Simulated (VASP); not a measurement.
# ZnPt3 (P4/mmm) in VASP: a series of runs

ZnPt3 is run at these levels: PBEsol; tasks: single point.

Program: VASP 6.6.1. These are calculated values, not measurements. Logs are shortened: lines on timing, memory, paths and dates and some standing lists are left out, and cuts for length are marked.

### Step 1. The cell of the first run

Symmetry: P4/mmm, No. 123, tetragonal system. Conventional cell: a = 3.735 Å, b = 3.735 Å, c = 3.836 Å, α = 90.00°, β = 90.00°, γ = 90.00°. Zn (site symmetry 4/mmm) has 12 Pt at 2.64 to 2.68 Å within 3.5 Å. Within 3.5 Å of Pt (site symmetry mmm) lie 8 Pt at 2.64 to 2.68 Å and 4 Zn at 2.68 Å. Within 3.5 Å of Pt (site symmetry 4/mmm) lie 4 Zn at 2.64 Å and 8 Pt at 2.68 Å.

### Step 2. Single point, PBEsol (13.38 Å³/atom)

INCAR

```
SYSTEM = ZnPt3
ALGO = Fast
EDIFF = 1E-7
ENCUT = 520
GGA = PS
ISIF = 2
ISMEAR = 0
LASPH = .True.
LCHARG = .False.
LREAL = .False.
LWAVE = .False.
NBANDS = 29
NELM = 100
PREC = Accurate
SIGMA = 0.15
```

KPOINTS

```
k-points
0
Gamma
  12 12 12
  0 0 0
```

POSCAR

```
ZnPt3
1.0
    3.7349974125      0.0000000000      0.0000000000
    0.0000000000      3.7349974125      0.0000000000
    0.0000000000      0.0000000000      3.8362158424
Zn Pt
1 3
Direct
    0.0000000000      0.0000000000      0.0000000000
    0.0000000000      0.5000000000      0.5000000000
    0.5000000000      0.0000000000      0.5000000000
    0.5000000000      0.5000000000      0.0000000000
```

Potentials or basis: VASP PAW PBE potentials, release 64 (Zn, Pt).

Run with:

```bash
cat potpaw_PBE.64/Zn/POTCAR potpaw_PBE.64/Pt/POTCAR > POTCAR
mpirun -np 1 vasp_std > vasp.out
```

OUTCAR:

```text
SYSTEM = ZnPt3
   EDIFF = 1E-7
   ENCUT = 520
   GGA = PS
   ISIF = 2
   ISMEAR = 0
   LASPH = .True.
   LREAL = .False.
   NELM = 100
   PREC = Accurate

 ion  position               nearest neighbor table
   1  0.000  0.000  0.000-   4 2.64   4 2.64   4 2.64   4 2.64   3 2.68   2 2.68   3 2.68   2 2.68
                             3 2.68   2 2.68   3 2.68   2 2.68
   2  0.000  0.500  0.500-   3 2.64   3 2.64   3 2.64   3 2.64   4 2.68   1 2.68   1 2.68   1 2.68
                             4 2.68   4 2.68   4 2.68   1 2.68
   3  0.500  0.000  0.500-   2 2.64   2 2.64   2 2.64   2 2.64   4 2.68   1 2.68   4 2.68   4 2.68
                             1 2.68   4 2.68   1 2.68   1 2.68
   4  0.500  0.500  0.000-   1 2.64   1 2.64   1 2.64   1 2.64   3 2.68   2 2.68   3 2.68   3 2.68
                             3 2.68   2 2.68   2 2.68   2 2.68

  LATTYP: Found a simple tetragonal cell.
 ALAT       =     3.7349974125
 C/A-ratio  =     1.0271000000

  Lattice vectors:

 A1 = (   3.7349974125,   0.0000000000,   0.0000000000)
 A2 = (   0.0000000000,   3.7349974125,   0.0000000000)
 A3 = (   0.0000000000,   0.0000000000,   3.8362158424)

Analysis of symmetry for initial positions (statically):
=====================================================================
 Subroutine PRICEL returns:
 Original cell was already a primitive cell.

 Routine SETGRP: Setting up the symmetry group for a
 simple tetragonal supercell.

 Subroutine GETGRP returns: Found 16 space group operations
 (whereof 16 operations were pure point group operations)
 out of a pool of 16 trial point group operations.

The static configuration has the point symmetry D_4h.

Analysis of symmetry for dynamics (positions and initial velocities):
=====================================================================
 Subroutine PRICEL returns:
 Original cell was already a primitive cell.

 Routine SETGRP: Setting up the symmetry group for a
 simple tetragonal supercell.

 Subroutine GETGRP returns: Found 16 space group operations
 (whereof 16 operations were pure point group operations)
 out of a pool of 16 trial point group operations.

The dynamic configuration has the point symmetry D_4h.

 Subroutine INISYM returns: Found 16 space group operations
 (whereof 16 operations are pure point group operations),
 and found     1 'primitive' translations

----------------------------------------------------------------------------------------

                                     Primitive cell

  volume of cell :      53.5160

  direct lattice vectors                    reciprocal lattice vectors
     3.734997412  0.000000000  0.000000000     0.267737803  0.000000000  0.000000000
     0.000000000  3.734997412  0.000000000     0.000000000  0.267737803  0.000000000
     0.000000000  0.000000000  3.836215842     0.000000000  0.000000000  0.260673549

  length of vectors
     3.734997412  3.734997412  3.836215842     0.267737803  0.267737803  0.260673549

  position of ions in fractional coordinates (direct lattice)
     0.000000000  0.000000000  0.000000000
     0.000000000  0.500000000  0.500000000
     0.500000000  0.000000000  0.500000000
     0.500000000  0.500000000  0.000000000

  ion indices of the primitive-cell ions
   primitive index   ion index
                 1           1
                 2           2
                 3           3
                 4           4

----------------------------------------------------------------------------------------

 KPOINTS: k-points

Automatic generation of k-mesh.
 Grid dimensions read from file:
 generate k-points for:   12   12   12

 Generating k-lattice:

  Cartesian coordinates                     Fractional coordinates (reciprocal lattice)
     0.022311484  0.000000000  0.000000000     0.083333333  0.000000000  0.000000000
     0.000000000  0.022311484  0.000000000     0.000000000  0.083333333  0.000000000
     0.000000000  0.000000000  0.021722796     0.000000000  0.000000000  0.083333333

  Length of vectors
     0.022311484  0.022311484  0.021722796

  Shift w.r.t. Gamma in fractional coordinates (k-lattice)
     0.000000000  0.000000000  0.000000000

 Subroutine IBZKPT returns following result:
 ===========================================

 Found    196 irreducible k-points:

 Following reciprocal coordinates:
            Coordinates               Weight
  0.000000  0.000000  0.000000      1.000000
  0.083333  0.000000  0.000000      4.000000
  0.166667  0.000000  0.000000      4.000000
  0.250000  0.000000  0.000000      4.000000
  0.333333  0.000000  0.000000      4.000000
  0.416667  0.000000  0.000000      4.000000
[... 16 lines left out ...]
  0.333333  0.333333  0.000000      4.000000
  0.416667  0.333333  0.000000      8.000000
 [... further k-points ...]
   k-points           NKPTS =    196   k-points in BZ     NKDIM =    196   number of bands    NBANDS=     29
   number of dos      NEDOS =    301   number of ions     NIONS =      4
   total plane-waves  NPLWV =  23520
   dimension x,y,z NGX =    28 NGY =   28 NGZ =   30
   dimension x,y,z NGXF=    56 NGYF=   56 NGZF=   60
   ions per type =               1   3
   NGX,Y,Z   is equivalent  to a cutoff of  12.46, 12.46, 13.00 a.u.
   NGXF,Y,Z  is equivalent  to a cutoff of  24.93, 24.93, 26.00 a.u.
 SYSTEM =  ZnPt3
   PREC   = accura    normal or accurate (medium, high low for compatibility)
   ISTART =      0    job   : 0-new  1-cont  2-samecut
   ICHARG =      2    charge: 1-file 2-atom 10-const
   ISPIN  =      1    spin polarized calculation?
   LNONCOLLINEAR =      F non collinear calculations
   LSORBIT =      F    spin-orbit coupling
   LASPH  =      T    aspherical Exc in radial PAW
   ENCUT  =  520.0 eV  38.22 Ry    6.18 a.u.   6.94  6.94  7.13*2*pi/ulx,y,z
   NELM   =    100;   NELMIN=  2; NELMDL= -5     # of ELM steps
   EDIFF  = 0.1E-06   stopping-criterion for ELM
   LREAL  =      F    real-space projection
   EDIFFG = 0.1E-05   stopping-criterion for IOM
   NSW    =      0    number of steps for IOM
   IBRION =     -1    ionic relax: 0-MD 1-quasi-New 2-CG
   NFREE  =      0    steps in history (QN), initial steepest desc. (CG)
   ISIF   =      2    stress and relaxation
   ISYM   =      2    0-nonsym 1-usesym 2-fastsym
   POTIM  = 0.5000    time-step for ionic-motion
   TEBEG  =    0.0;   TEEND  =   0.0 temperature during run
   PSTRESS=    0.0 pullay stress
   NELECT =      42.0000    total number of electrons
   NUPDOWN=      -1.0000    fix difference up-down
   EMIN   =  10.00;   EMAX   =-10.00  energy-range for DOS
   EFERMI =   0.00;   METHOD = LEGACY
   ISMEAR =     0;   SIGMA  =   0.15  broadening in eV -4-tet -1-fermi 0-gaus
   EFERMI_NEDOS =   21; number of points for ismear=-14 and -15
   IALGO  =     68    algorithm
   IMIX   =      4    mixing-type and parameters
     AMIX     =   0.40;   BMIX     =  1.00
     AMIX_MAG =   1.60;   BMIX_MAG =  1.00
  volume/ion in A,a.u.               =      13.38        90.29
  Fermi-wavevector in a.u.,A,eV,Ry     =   1.510069  2.853616 31.025468  2.280308
  Thomas-Fermi vector in A             =   2.620307
   LORBIT       =      0    0 simple, 1 ext, 2 COOP (PROOUT), +10 PAW based schemes
   GGA     = PS    functional components
   LHFCALC =     F    Hartree Fock is set to
   AEXX    =    0.0000 exact exchange contribution
   IVDW    =     0    specifies the selected vdW correction
   LEPSILON=     F    determine dielectric tensor
   LRPA    =     F    only Hartree local field effects (RPA)
 non-spin polarized calculation
 RMM-DIIS sequential band-by-band and
 Gauss-broadening in eV      SIGMA  =   0.15
  energy-cutoff  :      520.00
  volume of cell :       53.52
 maximum number of plane-waves:      1460
 NGX is ok and might be reduce to    28
   NGX = 13   NGY = 13   NGZ = 15

 number of electron      42.0000020 magnetization

 Free energy of the ion-electron system (eV)
  ---------------------------------------------------
  ext. energy  EPLUGINS =         0.00000000
  ---------------------------------------------------
  free energy    TOTEN  =       -23.41455321 eV

  energy without entropy =      -23.38141775  energy(sigma->0) =      -23.39798548

 E-fermi :  10.7158     XC(G=0): -13.8799

 val. band max:       10.7081195349   @ k =   0.2500   0.0000   0.3333
 cond. band min:      10.7238009368   @ k =   0.5000   0.0833   0.5000
 fundamental gap:      0.0156814019
 Fermi energy:        10.7157718766

 k-point     1 :       0.0000    0.0000    0.0000
  band No.  band energies     occupation
      1      -0.5336      2.00000
      2       2.4847      2.00000
      3       2.5954      2.00000
      4       2.6013      2.00000
      5       2.8923      2.00000
      6       2.8971      2.00000
[... 21 lines left out ...]
     28      20.7220      0.00000
     29      21.0316      0.00000

 k-point     2 :       0.0833    0.0000    0.0000
  band No.  band energies     occupation
      1      -0.4341      2.00000
      2       2.5552      2.00000
      3       2.6299      2.00000
      4       2.6464      2.00000
      5       2.9234      2.00000
      6       2.9315      2.00000
[... 21 lines left out ...]
     28      20.8233      0.00000
     29      21.1714      0.00000

 k-point     3 :       0.1667    0.0000    0.0000
  band No.  band energies     occupation
      1      -0.1400      2.00000
      2       2.6963      2.00000
      3       2.7674      2.00000
      4       2.7909      2.00000
      5       2.9987      2.00000
      6       3.0418      2.00000
[... 21 lines left out ...]
     28      20.9517      0.00000
     29      21.3930      0.00000

 k-point     4 :       0.2500    0.0000    0.0000
  band No.  band energies     occupation
      1       0.3333      2.00000
      2       2.8006      2.00000
      3       2.9600      2.00000
      4       3.1050      2.00000
      5       3.1118      2.00000
      6       3.2061      2.00000
[... 597 lines left out ...]
     28      20.6696      0.00000
     29      23.2132      0.00000

 k-point    23 :       0.3333    0.3333    0.0000
  band No.  band energies     occupation
      1       2.1502      2.00000
      2       3.2956      2.00000
      3       3.4701      2.00000
      4       3.4971      2.00000
      5       3.5500      2.00000
      6       3.6117      2.00000
[... 21 lines left out ...]
     28      21.5016      0.00000
     29      22.3742      0.00000

 k-point    24 :       0.4167    0.3333    0.0000
  band No.  band energies     occupation
      1       2.7002      2.00000
      2       3.3621      2.00000
      3       3.5251      2.00000
      4       3.5773      2.00000
      5       3.5959      2.00000
      6       3.6581      2.00000
[... 21 lines left out ...]
     28      21.4523      0.00000
     29      22.0440      0.00000

 [... further k-points ...]

------------------------ aborting loop because EDIFF is reached ----------------------------------------

  FORCE on cell =-STRESS in cart. coord.  units (eV):
  Direction    XX          YY          ZZ          XY          YZ          ZX
  --------------------------------------------------------------------------------------
  -------------------------------------------------------------------------------------
  Total        9.1100098      9.1100098      7.6815121      0.0000000     -0.0000000      0.0000000
  in kB      272.7380813    272.7380813    229.9713086      0.0000000     -0.0000000      0.0000000
  external PRESSURE =     258.4824904 kB  Pullay stress =       0.0000000 kB

 VOLUME and BASIS-vectors are now :
 -----------------------------------------------------------------------------
  energy-cutoff  :      520.00
  volume of cell :       53.52
      direct lattice vectors                 reciprocal lattice vectors
     3.734997412  0.000000000  0.000000000     0.267737803  0.000000000  0.000000000
     0.000000000  3.734997412  0.000000000     0.000000000  0.267737803  0.000000000
     0.000000000  0.000000000  3.836215842     0.000000000  0.000000000  0.260673549

 POSITION                                       TOTAL-FORCE (eV/Angst)
 -----------------------------------------------------------------------------------
      0.00000      0.00000      0.00000         0.000000      0.000000      0.000000
      0.00000      1.86750      1.91811         0.000000      0.000000      0.000000
      1.86750      0.00000      1.91811         0.000000      0.000000      0.000000
      1.86750      1.86750      0.00000         0.000000      0.000000      0.000000
 -----------------------------------------------------------------------------------
    total drift:                               -0.000000      0.000000      0.000000

  FREE ENERGIE OF THE ION-ELECTRON SYSTEM (eV)
  ---------------------------------------------------
  free  energy   TOTEN  =       -23.4145532082 eV

  energy  without entropy=      -23.3814177548  energy(sigma->0) =      -23.39798548
```

Wall time 2.1 min (1 thread of Intel Xeon 6975P-C (Granite Rapids), shared host); peak memory 0.36 GiB.

What came out:

* Free energy: -23.4146 eV
* Pressure: 25.8 GPa
* Band gap on the k mesh: zero (bands 21 and 22 overlap by 1.36 eV)

Stress tensor (GPa, compression positive):
```
27.27  0.00  0.00
 0.00 27.27  0.00
 0.00  0.00 23.00
```

Caveat: the cell stands under pressure; the PAW data sets were made with another functional, which shifts forces and pressure a little; spin-orbit coupling is left out, which moves the levels of the heavy elements.

(Part 1 of 2 ends here.)
